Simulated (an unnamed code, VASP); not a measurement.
# NaH in two plane-wave programs, part 2 of 2

Wanted: the spread between two codes on one cell, functional and k mesh. The cell is taken from a series of VASP runs on this material, whose earlier steps may have relaxed, scaled or displaced it; both programs get it as it stands.

VASP 6.6.1 and the unnamed code.

So far: Starting point; the unnamed code: band structure, HSE06.

### Step 3. VASP: band structure, HSE06

Level of this step: HSE06; plane waves and PAW (Na_pv, H) (VASP).

The same cell, functional, mesh and smearing now go to VASP, with its own data sets and cutoff.

Lines of VASP's logs that name or quote its potential files are left out.

The run reads the wave functions of an earlier VASP run, which isn't shown here.

File INCAR:

```
SYSTEM = NaH
PREC = Accurate
ENCUT = 350
EDIFF = 1E-06
NELM = 100
ISMEAR = 0
SIGMA = 0.03
LREAL = .FALSE.
ALGO = Normal
LHFCALC = .TRUE.
AEXX = 0.25
GGA = PE
HFSCREEN = 0.2
LASPH = .TRUE.
NBANDS = 10
PRECFOCK = Fast
LORBIT = 11
LWAVE = .FALSE.
LCHARG = .FALSE.
KPAR = 4
```

File POSCAR:

```
NaH
1.0
    0.0000000000      2.4400000000      2.4400000000
    2.4400000000      0.0000000000      2.4400000000
    2.4400000000      2.4400000000      0.0000000000
Na H
1 1
Direct
    0.0000000000      0.0000000000      0.0000000000
    0.5000000000      0.5000000000      0.5000000000
```

File KPOINTS:

```
Automatic mesh
0
Gamma
5 5 5
0 0 0
```

File KPOINTS_OPT:

```
Line mode
10
Line-mode
Reciprocal
  0.00000000   0.00000000   0.00000000 GAMMA
  0.50000000   0.00000000   0.50000000 X

  0.50000000   0.00000000   0.50000000 X
  0.50000000   0.25000000   0.75000000 W

  0.50000000   0.25000000   0.75000000 W
  0.37500000   0.37500000   0.75000000 K

  0.37500000   0.37500000   0.75000000 K
  0.00000000   0.00000000   0.00000000 GAMMA

  0.00000000   0.00000000   0.00000000 GAMMA
  0.50000000   0.50000000   0.50000000 L

  0.50000000   0.50000000   0.50000000 L
  0.62500000   0.25000000   0.62500000 U

  0.62500000   0.25000000   0.62500000 U
  0.50000000   0.25000000   0.75000000 W

  0.50000000   0.25000000   0.75000000 W
  0.50000000   0.50000000   0.50000000 L

  0.50000000   0.50000000   0.50000000 L
  0.37500000   0.37500000   0.75000000 K

  0.62500000   0.25000000   0.62500000 U
  0.50000000   0.00000000   0.50000000 X
```

PAW data sets: Na_pv and H (PBE family, release 64).

On the command line:

```sh
mpirun -np 4 vasp_std
```

Numbers of over 12 decimals in the logs are rounded to 6 here.

Log:

```text
[banner, memory and clock lines left out]
running    4 mpi-ranks, on    1 nodes
 distrk:  each k-point on    1 cores,    4 groups
 distr:  one band on    1 cores,    1 groups

 POSCAR found type information on POSCAR NaH
 POSCAR found :  2 types and       2 ions
 LDA part: xc-table for (Slater+PW92), standard interpolation
 found WAVECAR, reading the header
 POSCAR, INCAR and KPOINTS ok, starting setup
 FFT: planning ... GRIDC
 FFT: planning ... GRID_SOFT
 FFT: planning ... GRID
 reading WAVECAR
 the WAVECAR file was read successfully
 initial charge from wavefunction
 entering main loop
       N       E                     dE             d eps       ncg     rms          rms(c)
DAV:   1    -0.577494229611E+01   -0.57749E+01   -0.59456E-01   210   0.744E+00    0.589E-01
DAV:   2    -0.577102562198E+01    0.39167E-02   -0.15056E-02   206   0.180E+00    0.368E-01
DAV:   3    -0.576647607783E+01    0.45495E-02   -0.44072E-03   228   0.948E-01    0.180E-01
DAV:   4    -0.576561348430E+01    0.86259E-03   -0.19809E-03   214   0.429E-01    0.766E-02
DAV:   5    -0.576553935459E+01    0.74130E-04   -0.50206E-04   208   0.174E-01    0.341E-02
DAV:   6    -0.576555067748E+01   -0.11323E-04   -0.96458E-05   226   0.690E-02    0.190E-02
DAV:   7    -0.576555953290E+01   -0.88554E-05   -0.14687E-05   202   0.274E-02    0.123E-02
DAV:   8    -0.576556352979E+01   -0.39969E-05   -0.21497E-06   204   0.113E-02    0.815E-03
DAV:   9    -0.576556524767E+01   -0.17179E-05   -0.44669E-07   118   0.520E-03    0.531E-03
DAV:  10    -0.576556600492E+01   -0.75725E-06   -0.17845E-07   102   0.303E-03
   1 F= -.57655660E+01 E0= -.57655660E+01  d E =-.101435E-25
 Start KPOINTS_OPT (optional k-point list driver)
k-point batch [1-10\100]
       N       E                     dE             ncg
DAV:   1    -0.128099175702E+04   -0.26116E+04      210
DAV:   2    -0.165788658359E+04   -0.37689E+03      206
DAV:   3    -0.166793550333E+04   -0.10049E+02      262
DAV:   4    -0.166803092075E+04   -0.95417E-01      236
DAV:   5    -0.166803181149E+04   -0.89074E-03      260
DAV:   6    -0.166803182345E+04   -0.11960E-04      248
DAV:   7    -0.166803182362E+04   -0.16170E-06      194
[...]
k-point batch [91-100\100]
       N       E                     dE             ncg
DAV:   1    -0.125320877812E+04   -0.39826E+04      210
DAV:   2    -0.161956668630E+04   -0.36636E+03      204
DAV:   3    -0.162778080120E+04   -0.82141E+01      230
DAV:   4    -0.162785694500E+04   -0.76144E-01      236
DAV:   5    -0.162785757261E+04   -0.62762E-03      240
DAV:   6    -0.162785758085E+04   -0.82322E-05      240
DAV:   7    -0.162785758096E+04   -0.11278E-06      168
```

From OUTCAR (step 3):

```text
ion  position               nearest neighbor table
   1  0.000  0.000  0.000-
   2  0.500  0.500  0.500-

  LATTYP: Found a face centered cubic cell.
 ALAT       =     4.8800000000

 Subroutine GETGRP returns: Found 48 space group operations
 (whereof 48 operations were pure point group operations)

The static configuration has the point symmetry O_h .

 Found     10 irreducible k-points:

   k-points           NKPTS =     10   k-points in BZ     NKDIM =    125   number of bands    NBANDS=     10

   dimension x,y,z NGX =    24 NGY =   24 NGZ =   24
   dimension x,y,z NGXF=    48 NGYF=   48 NGZF=   48

   ENCUT  =  350.0 eV  25.72 Ry    5.07 a.u.   5.26  5.26  5.26*2*pi/ulx,y,z

   NELECT =       8.0000    total number of electrons

 k-points in reciprocal lattice and weights: Automatic mesh
   0.00000000  0.00000000  0.00000000       0.008
   0.20000000  0.00000000  0.00000000       0.064
   0.40000000  0.00000000  0.00000000       0.064
   0.20000000  0.20000000  0.00000000       0.048
   0.40000000  0.20000000  0.00000000       0.192
  -0.40000000  0.20000000  0.00000000       0.192
  -0.20000000  0.20000000  0.00000000       0.096
   0.40000000  0.40000000  0.00000000       0.048
  -0.40000000  0.40000000  0.00000000       0.096
  -0.40000000  0.40000000  0.20000000       0.192

  exchange ACFDT corr.  =         0.00000000  see jH, gK, PRB 81, 115126

 average (electrostatic) potential at core
       1 -42.9488       2 -30.2272

 E-fermi :  -1.8274

 k-point     1 :       0.0000    0.0000    0.0000
  band No.  band energies     occupation
      1     -26.3966      2.00000
      2     -26.3966      2.00000
      3     -26.3966      2.00000
      4      -5.8122      2.00000
      5       9.7844      0.00000
      6      14.8271      0.00000
      7      14.8271      0.00000
      8      14.8271      0.00000
      9      15.7657      0.00000
    ...

 k-point     2 :       0.2000    0.0000    0.0000
  band No.  band energies     occupation
      1     -26.4249      2.00000
      2     -26.4000      2.00000
      3     -26.4000      2.00000
      4      -5.0803      2.00000
      5       7.4500      0.00000
      6      11.1853      0.00000
      7      13.5367      0.00000
      8      13.5367      0.00000
      9      16.9531      0.00000
    ...

 k-point     3 :       0.4000    0.0000    0.0000
  band No.  band energies     occupation
      1     -26.4690      2.00000
      2     -26.4051      2.00000
      3     -26.4051      2.00000
      4      -3.3410      2.00000
      5       3.5685      0.00000
      6      10.1216      0.00000
      7      12.7548      0.00000
      8      12.7548      0.00000
      9      15.7705      0.00000
    ...

  energy-cutoff  :      350.00
  volume of cell :       29.05
      direct lattice vectors                 reciprocal lattice vectors
     0.000000000  2.440000000  2.440000000    -0.204918033  0.204918033  0.204918033
     2.440000000  0.000000000  2.440000000     0.204918033 -0.204918033  0.204918033
     2.440000000  2.440000000  0.000000000     0.204918033  0.204918033 -0.204918033

 POSITION                                       TOTAL-FORCE (eV/Angst)
 -----------------------------------------------------------------------------------
      0.00000      0.00000      0.00000        -0.000000     -0.000000     -0.000000
      2.44000      2.44000      2.44000         0.000000      0.000000      0.000000
 -----------------------------------------------------------------------------------
    total drift:                               -0.000000     -0.000000      0.000000

  FREE ENERGIE OF THE ION-ELECTRON SYSTEM (eV)
  ---------------------------------------------------
  free  energy   TOTEN  =        -5.7655660049 eV

  energy  without entropy=       -5.7655660049  energy(sigma->0) =       -5.76556600

 total charge
# of ion       s       p       d       tot
------------------------------------------
    1        0.056   5.989   0.000   6.045
    2        0.514   0.000   0.000   0.515
--------------------------------------------------
tot          0.570   5.990   0.000   6.560

[... 3 further parts left out ...]
```

### Step 4. Comparison

Known differences besides the potentials themselves: exact exchange at q = 0 is treated differently, which shows on coarse meshes; VASP keeps PBE cores, the unnamed code makes them for the functional; the data sets hold 10 valence electrons in the unnamed code (default PAW (the set named soft_2) files) and 8 in VASP; the cutoff is 420 eV in the unnamed code and 350 eV in VASP; VASP takes a coarser grid for exact exchange (PRECFOCK = Fast). Total energies have different zeros and are not compared.

Compared:

| quantity | unnamed code | VASP | difference |
| --- | --- | --- | --- |
| gap over the path points (eV) | 4.765 | 4.754 | +0.012 |

Levels at points of the path, from each program's valence-band top (eV; 1 filled, then empty):

```csv
k (reciprocal lattice),unnamed code,VASP
0.000 0.000 0.000,-3.86 11.73 16.72 16.72,-3.87 11.73 16.77 16.77
0.500 0.000 0.500,-0.17 5.61 11.12 11.80,-0.18 5.61 11.14 11.80
0.500 0.222 0.722,-0.01 6.75 7.40 9.54,0.00 6.75 7.40 9.52
0.500 0.250 0.750,0.00 7.06 7.06 9.50,0.00 7.06 7.06 9.48
0.403 0.347 0.750,-0.11 6.37 7.43 11.55,-0.11 6.37 7.42 11.54
0.125 0.125 0.250,-3.10 9.65 12.16 15.33,-3.11 9.65 12.17 15.34
0.278 0.278 0.278,-2.50 7.75 12.53 15.05,-2.51 7.74 12.53 15.08
0.500 0.500 0.500,-0.93 4.76 11.96 14.57,-0.94 4.75 11.96 14.60
0.556 0.389 0.556,-0.68 5.24 9.66 13.60,-0.68 5.23 9.66 13.61
0.583 0.250 0.667,-0.10 6.42 7.44 11.06,-0.10 6.41 7.43 11.04
```

Among the levels compared at these points, filled levels agree within 12 meV and empty ones within 47 meV.

### Step 5. Outcome

```yaml
difference_in_gap_over_the_path_points_band_structure_hse06: 0.012 eV
```

**Reading.** The difference in gap over the path points is 0.012 eV (band structure, HSE06), within the 0.08 eV picked in this series as the mark of a large difference. How closely two codes agree says nothing of how well the functional describes the real material.

[Lines on the potential files, build, host, timing and source positions are cut from VASP's logs without a mark.]

[Logs are printed without paths, hosts, clocks, repeated set-up lines and the standing remarks that a program may print on its own settings, such as how far it seeks lower states.]

[Hosts, paths, dates, database ids (printed as entryN), source tags and the programs' standing remarks are cut or masked in the printed files.]
